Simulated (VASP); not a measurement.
# YBe13 (Fm-3c) in VASP: electric field gradients with r2SCAN

Aim: the electric field gradients of YBe13 with r2SCAN.

All numbers are computed with VASP 6.6.1; they aren't measurements. Logs are shortened: lines on timing, memory, paths and dates and some standing lists are left out, and cuts for length are marked.

## Step 1: The cell of the first run

The structure is cubic, space group Fm-3c (No. 226). Conventional cell: a = 10.209 Å, b = 10.209 Å, c = 10.209 Å, α = 90.00°, β = 90.00°, γ = 90.00°. Y (site symmetry 432) has 24 Be at 3.00 Å within 4.0 Å. Within 2.8 Å of Be (site symmetry m-3) lie 12 Be at 2.14 Å. Within 2.8 Å of Be (site symmetry m) lie 10 Be at 2.14 to 2.32 Å.

## Step 2: Electric field gradients, r2SCAN

Contents of POSCAR:

```
YBe13
1.0
    0.0000000000      5.1045379100      5.1045379100
    5.1045379100      0.0000000000      5.1045379100
    5.1045379100      5.1045379100      0.0000000000
Y Be
2 26
Direct
    0.7500000000      0.7500000000      0.7500000000
    0.2500000000      0.2500000000      0.2500000000
    0.0000000000      0.0000000000      0.0000000000
    0.5000000000      0.5000000000      0.5000000000
    0.2897114800      0.0625898500      0.7102885200
    0.7102885200      0.9374101500      0.2897114800
    0.0625898500      0.2897114800      0.9374101500
    0.9374101500      0.7102885200      0.0625898500
    0.7897114800      0.4374101500      0.2102885200
    0.2102885200      0.5625898500      0.7897114800
    0.4374101500      0.7897114800      0.5625898500
    0.5625898500      0.2102885200      0.4374101500
    0.7102885200      0.2897114800      0.0625898500
    0.2897114800      0.7102885200      0.9374101500
    0.9374101500      0.0625898500      0.2897114800
    0.0625898500      0.9374101500      0.7102885200
    0.2102885200      0.7897114800      0.4374101500
    0.7897114800      0.2102885200      0.5625898500
    0.5625898500      0.4374101500      0.7897114800
    0.4374101500      0.5625898500      0.2102885200
    0.0625898500      0.7102885200      0.2897114800
    0.9374101500      0.2897114800      0.7102885200
    0.2897114800      0.9374101500      0.0625898500
    0.7102885200      0.0625898500      0.9374101500
    0.4374101500      0.2102885200      0.7897114800
    0.5625898500      0.7897114800      0.2102885200
    0.7897114800      0.5625898500      0.4374101500
    0.2102885200      0.4374101500      0.5625898500
```

Contents of INCAR.step1:

```
SYSTEM = YBe13
  PREC = Accurate
  ENCUT = 520
  ISMEAR = -1
  SIGMA = 0.05
  LREAL = Auto
  LASPH = .True.
  NELM = 100
  NBANDS = 57
  GGA = PE
  ALGO = Normal
  EDIFF = 1E-4
  LWAVE = .True.
  LCHARG = .False.
```

Contents of INCAR.step2:

```
SYSTEM = YBe13
  PREC = Accurate
  ENCUT = 520
  EDIFF = 1E-8
  ISMEAR = -1
  SIGMA = 0.05
  LREAL = Auto
  LASPH = .True.
  NELM = 100
  ALGO = Normal
  ISIF = 2
  LWAVE = .False.
  LCHARG = .False.
  METAGGA = R2SCAN
  LMIXTAU = .True.
  LEFG = .True.
  NBANDS = 57
  ISTART = 1
```

Contents of KPOINTS:

```
regular mesh
0
Gamma
  6 6 6
  0 0 0
```

Potentials or basis: VASP PAW PBE potentials, release 64 (Y_sv, Be).

On the command line:

```bash
cat potpaw_PBE.64/Y_sv/POTCAR potpaw_PBE.64/Be/POTCAR > POTCAR
cp INCAR.step1 INCAR
mpirun -np 1 vasp_std > vasp.out
cp INCAR.step2 INCAR
mpirun -np 1 vasp_std > vasp.out
```

OUTCAR:

```text
SYSTEM = YBe13
   PREC = Accurate
   ENCUT = 520
   EDIFF = 1E-8
   ISMEAR = -1
   LREAL = Auto
   LASPH = .True.
   NELM = 100
   ISIF = 2
   METAGGA = R2SCAN
   ISTART = 1

 ion  position               nearest neighbor table
   1  0.750  0.750  0.750-   9 3.00  10 3.00  11 3.00  12 3.00  21 3.00  22 3.00  23 3.00  24 3.00
                            13 3.00  14 3.00  15 3.00  16 3.00  17 3.00  18 3.00  19 3.00  20 3.00
   2  0.250  0.250  0.250-   9 3.00  10 3.00  11 3.00  12 3.00  21 3.00  22 3.00  23 3.00  24 3.00
                            13 3.00  14 3.00  15 3.00  16 3.00  17 3.00  18 3.00  19 3.00  20 3.00
   3  0.000  0.000  0.000-   5 2.14   6 2.14   7 2.14   8 2.14  13 2.14  14 2.14  15 2.14  16 2.14
                            21 2.14  22 2.14  23 2.14  24 2.14
   4  0.500  0.500  0.500-   9 2.14  10 2.14  11 2.14  12 2.14  17 2.14  18 2.14  19 2.14  20 2.14
                            25 2.14  26 2.14  27 2.14  28 2.14
   5  0.290  0.063  0.710-   3 2.14  25 2.23  28 2.23  22 2.23  23 2.23  14 2.23  16 2.23  11 2.24
                            12 2.24   7 2.32   1 3.00   2 3.00
   6  0.710  0.937  0.290-   3 2.14  26 2.23  27 2.23  21 2.23  24 2.23  13 2.23  15 2.23  11 2.24
                            12 2.24   8 2.32   1 3.00   2 3.00
   7  0.063  0.290  0.937-   3 2.14  25 2.23  28 2.23  22 2.23  23 2.23  13 2.23  15 2.23   9 2.24
                            10 2.24   5 2.32   1 3.00   2 3.00
   8  0.937  0.710  0.063-   3 2.14  26 2.23  27 2.23  21 2.23  24 2.23  14 2.23  16 2.23   9 2.24
                            10 2.24   6 2.32   1 3.00   2 3.00
   9  0.790  0.437  0.210-   4 2.14  13 2.23  15 2.23  18 2.23  20 2.23  26 2.23  27 2.23   7 2.24
                             8 2.24  12 2.32   1 3.00   2 3.00
  10  0.210  0.563  0.790-   4 2.14  14 2.23  16 2.23  17 2.23  19 2.23  25 2.23  28 2.23   7 2.24
                             8 2.24  11 2.32   1 3.00   2 3.00
  11  0.437  0.790  0.563-   4 2.14  14 2.23  16 2.23  17 2.23  19 2.23  26 2.23  27 2.23   5 2.24
[... 21 lines left out ...]
  22  0.937  0.290  0.710-   3 2.14  18 2.23  19 2.23  13 2.23  16 2.23   5 2.23   7 2.23  27 2.24
                            28 2.24  24 2.32   1 3.00   2 3.00
  23  0.290  0.937  0.063-   3 2.14  17 2.23  20 2.23  14 2.23  15 2.23   5 2.23   7 2.23  25 2.24
                            26 2.24  21 2.32   1 3.00   2 3.00
  24  0.710  0.063  0.937-   3 2.14  18 2.23  19 2.23  13 2.23  16 2.23   6 2.23   8 2.23  25 2.24
                            26 2.24  22 2.32   1 3.00   2 3.00
  25  0.437  0.210  0.790-   4 2.14   5 2.23   7 2.23  10 2.23  12 2.23  18 2.23  19 2.23  23 2.24
                            24 2.24  28 2.32   1 3.00   2 3.00
  26  0.563  0.790  0.210-   4 2.14   6 2.23   8 2.23   9 2.23  11 2.23  17 2.23  20 2.23  23 2.24
                            24 2.24  27 2.32   1 3.00   2 3.00
  27  0.790  0.563  0.437-   4 2.14   6 2.23   8 2.23   9 2.23  11 2.23  18 2.23  19 2.23  21 2.24
                            22 2.24  26 2.32   1 3.00   2 3.00
  28  0.210  0.437  0.563-   4 2.14   5 2.23   7 2.23  10 2.23  12 2.23  17 2.23  20 2.23  21 2.24
                            22 2.24  25 2.32   1 3.00   2 3.00

  LATTYP: Found a face centered cubic cell.
[... 1076 lines left out ...]

 VOLUME and BASIS-vectors are now :
 -----------------------------------------------------------------------------
  energy-cutoff  :      520.00
  volume of cell :      266.01
      direct lattice vectors                 reciprocal lattice vectors
     0.000000000  5.104537910  5.104537910    -0.097952059  0.097952059  0.097952059
     5.104537910  0.000000000  5.104537910     0.097952059 -0.097952059  0.097952059
     5.104537910  5.104537910  0.000000000     0.097952059  0.097952059 -0.097952059

 POSITION                                       TOTAL-FORCE (eV/Angst)
 -----------------------------------------------------------------------------------
      7.65681      7.65681      7.65681        -0.000000      0.000000      0.000000
      2.55227      2.55227      2.55227         0.000000      0.000000      0.000000
      0.00000      0.00000      0.00000         0.000000      0.000000      0.000000
      5.10454      5.10454      5.10454         0.000000      0.000000      0.000000
      3.94519      5.10454      1.79834        -0.025802      0.000000      0.044128
      6.26389      5.10454      8.41074         0.025802      0.000000     -0.044128
[... 20 lines left out ...]
      5.10454      6.26389      6.90287         0.000000      0.025802      0.044128
      5.10454      3.94519      3.30620         0.000000     -0.025802     -0.044128
 -----------------------------------------------------------------------------------
    total drift:                                0.000000      0.000000      0.000000

  FREE ENERGIE OF THE ION-ELECTRON SYSTEM (eV)
  ---------------------------------------------------
  free  energy   TOTEN  =      -159.0558416350 eV

  energy  without entropy=     -159.0126981920  energy(sigma->0) =     -159.03426991

 Electric field gradients (V/A^2)
---------------------------------------------------------------------
 ion       V_xx      V_yy      V_zz      V_xy      V_xz      V_yz
---------------------------------------------------------------------
   1      -0.000    -0.000     0.000    -0.000    -0.000    -0.000
   2       0.000    -0.000     0.000    -0.000    -0.000    -0.000
   3      -0.000    -0.000     0.000    -0.000    -0.000    -0.000
   4      -0.000    -0.000     0.000    -0.000    -0.000    -0.000
   5       1.508    -0.168    -1.340    -0.000    -0.598    -0.000
   6       1.508    -0.168    -1.340    -0.000    -0.598    -0.000
[... 20 lines left out ...]
  27      -0.168     1.508    -1.340    -0.000    -0.000     0.598
  28      -0.168     1.508    -1.340    -0.000    -0.000     0.598
---------------------------------------------------------------------

 Electric field gradients after diagonalization (V/A^2)
 (convention: |V_zz| > |V_xx| > |V_yy|)
----------------------------------------------------------------------
 ion       V_xx      V_yy      V_zz     asymmetry (V_yy - V_xx)/ V_zz
----------------------------------------------------------------------
   1       0.000     0.000    -0.000       0.000
   2       0.000     0.000    -0.000       0.000
   3       0.000     0.000    -0.000       0.000
   4       0.000     0.000    -0.000       0.000
   5      -1.461    -0.168     1.629       0.794
   6      -1.461    -0.168     1.629       0.794
[... 20 lines left out ...]
  27      -1.461    -0.168     1.629       0.794
  28      -1.461    -0.168     1.629       0.794
----------------------------------------------------------------------

           NMR quadrupolar parameters

 Cq : quadrupolar parameter    Cq=e*Q*V_zz/h
 eta: asymmetry parameters     (V_yy - V_xx)/ V_zz
 Q  : nuclear electric quadrupole moment in mb (millibarn)
----------------------------------------------------------------------
 ion       Cq(MHz)       eta       Q (mb)
----------------------------------------------------------------------
   1      -0.000       0.000       1.000
   2      -0.000       0.000       1.000
   3      -0.000       0.000       1.000
   4      -0.000       0.000       1.000
   5       0.004       0.794       1.000
   6       0.004       0.794       1.000
[... 20 lines left out ...]
  27       0.004       0.794       1.000
  28       0.004       0.794       1.000
----------------------------------------------------------------------
```

OUTCAR.step1:

```text
SYSTEM = YBe13
   PREC = Accurate
   ENCUT = 520
   ISMEAR = -1
   LREAL = Auto
   LASPH = .True.
[... 1156 lines left out ...]
      6.26389      5.10454      8.41074         0.016756     -0.000000     -0.038084
[... 20 lines left out ...]
      5.10454      6.26389      6.90287         0.000000      0.016756      0.038084
      5.10454      3.94519      3.30620         0.000000     -0.016756     -0.038084
 -----------------------------------------------------------------------------------
    total drift:                                0.000000      0.000000      0.000000

  FREE ENERGIE OF THE ION-ELECTRON SYSTEM (eV)
  ---------------------------------------------------
  free  energy   TOTEN  =      -116.0464707887 eV

  energy  without entropy=     -115.9997935013  energy(sigma->0) =     -116.02313214
```

It took 23 min on 1 thread of Intel Xeon Platinum 8488C (Sapphire Rapids), shared host; peak memory 0.52 GiB.

What came out:

```
Free energy                             : -159.0558 eV
Pressure                                : -0.4 GPa
Largest force                           : 0.051 eV/Å
Band gap on the k mesh                  : zero (bands 37 and 38 overlap by 0.87 eV)
Largest electric field gradient by atom : Y +0.0; Be +0.0, +1.6 (each value once) V/Å²
```

Forces in eV/Å, atoms in the order of the input:
```
Y    0.000  0.000  0.000
Y    0.000  0.000  0.000
Be   0.000  0.000  0.000
Be   0.000  0.000  0.000
Be  -0.026  0.000  0.044
Be   0.026  0.000 -0.044
Be   0.026  0.000  0.044
Be  -0.026  0.000 -0.044
Be  -0.044  0.000  0.026
Be   0.044  0.000 -0.026
Be   0.044  0.000  0.026
Be  -0.044  0.000 -0.026
Be   0.044 -0.026  0.000
Be  -0.044  0.026  0.000
Be   0.044  0.026  0.000
Be  -0.044 -0.026  0.000
Be   0.026 -0.044  0.000
Be  -0.026  0.044  0.000
Be   0.026  0.044  0.000
Be  -0.026 -0.044  0.000
Be   0.000  0.044 -0.026
Be   0.000 -0.044  0.026
Be   0.000  0.044  0.026
Be   0.000 -0.044 -0.026
Be   0.000  0.026 -0.044
Be   0.000 -0.026  0.044
Be   0.000  0.026  0.044
Be   0.000 -0.026 -0.044
```

Electric field gradients, principal values (V/Å²):
| atom | least | middle | greatest (by size) |
| --- | --- | --- | --- |
| 1 Y | 0.000 | 0.000 | 0.000 |
| 2 Y | 0.000 | 0.000 | 0.000 |
| 3 Be | 0.000 | 0.000 | 0.000 |
| 4 Be | 0.000 | 0.000 | 0.000 |
| 5 Be | -0.168 | -1.461 | 1.629 |
| 6 Be | -0.168 | -1.461 | 1.629 |
| 7 Be | -0.168 | -1.461 | 1.629 |
| 8 Be | -0.168 | -1.461 | 1.629 |
| 9 Be | -0.168 | -1.461 | 1.629 |
| 10 Be | -0.168 | -1.461 | 1.629 |
| 11 Be | -0.168 | -1.461 | 1.629 |
| 12 Be | -0.168 | -1.461 | 1.629 |
| 13 Be | -0.168 | -1.461 | 1.629 |
| 14 Be | -0.168 | -1.461 | 1.629 |
| 15 Be | -0.168 | -1.461 | 1.629 |
| 16 Be | -0.168 | -1.461 | 1.629 |
| 17 Be | -0.168 | -1.461 | 1.629 |
| 18 Be | -0.168 | -1.461 | 1.629 |
| 19 Be | -0.168 | -1.461 | 1.629 |
| 20 Be | -0.168 | -1.461 | 1.629 |
| 21 Be | -0.168 | -1.461 | 1.629 |
| 22 Be | -0.168 | -1.461 | 1.629 |
| 23 Be | -0.168 | -1.461 | 1.629 |
| 24 Be | -0.168 | -1.461 | 1.629 |
| 25 Be | -0.168 | -1.461 | 1.629 |
| 26 Be | -0.168 | -1.461 | 1.629 |
| 27 Be | -0.168 | -1.461 | 1.629 |
| 28 Be | -0.168 | -1.461 | 1.629 |

Caveat: without QUAD_EFG the Cq values of the log hold for a quadrupole moment of 1 mb, not for the nuclei; the PAW data sets were made with another functional, which shifts forces and pressure a little.
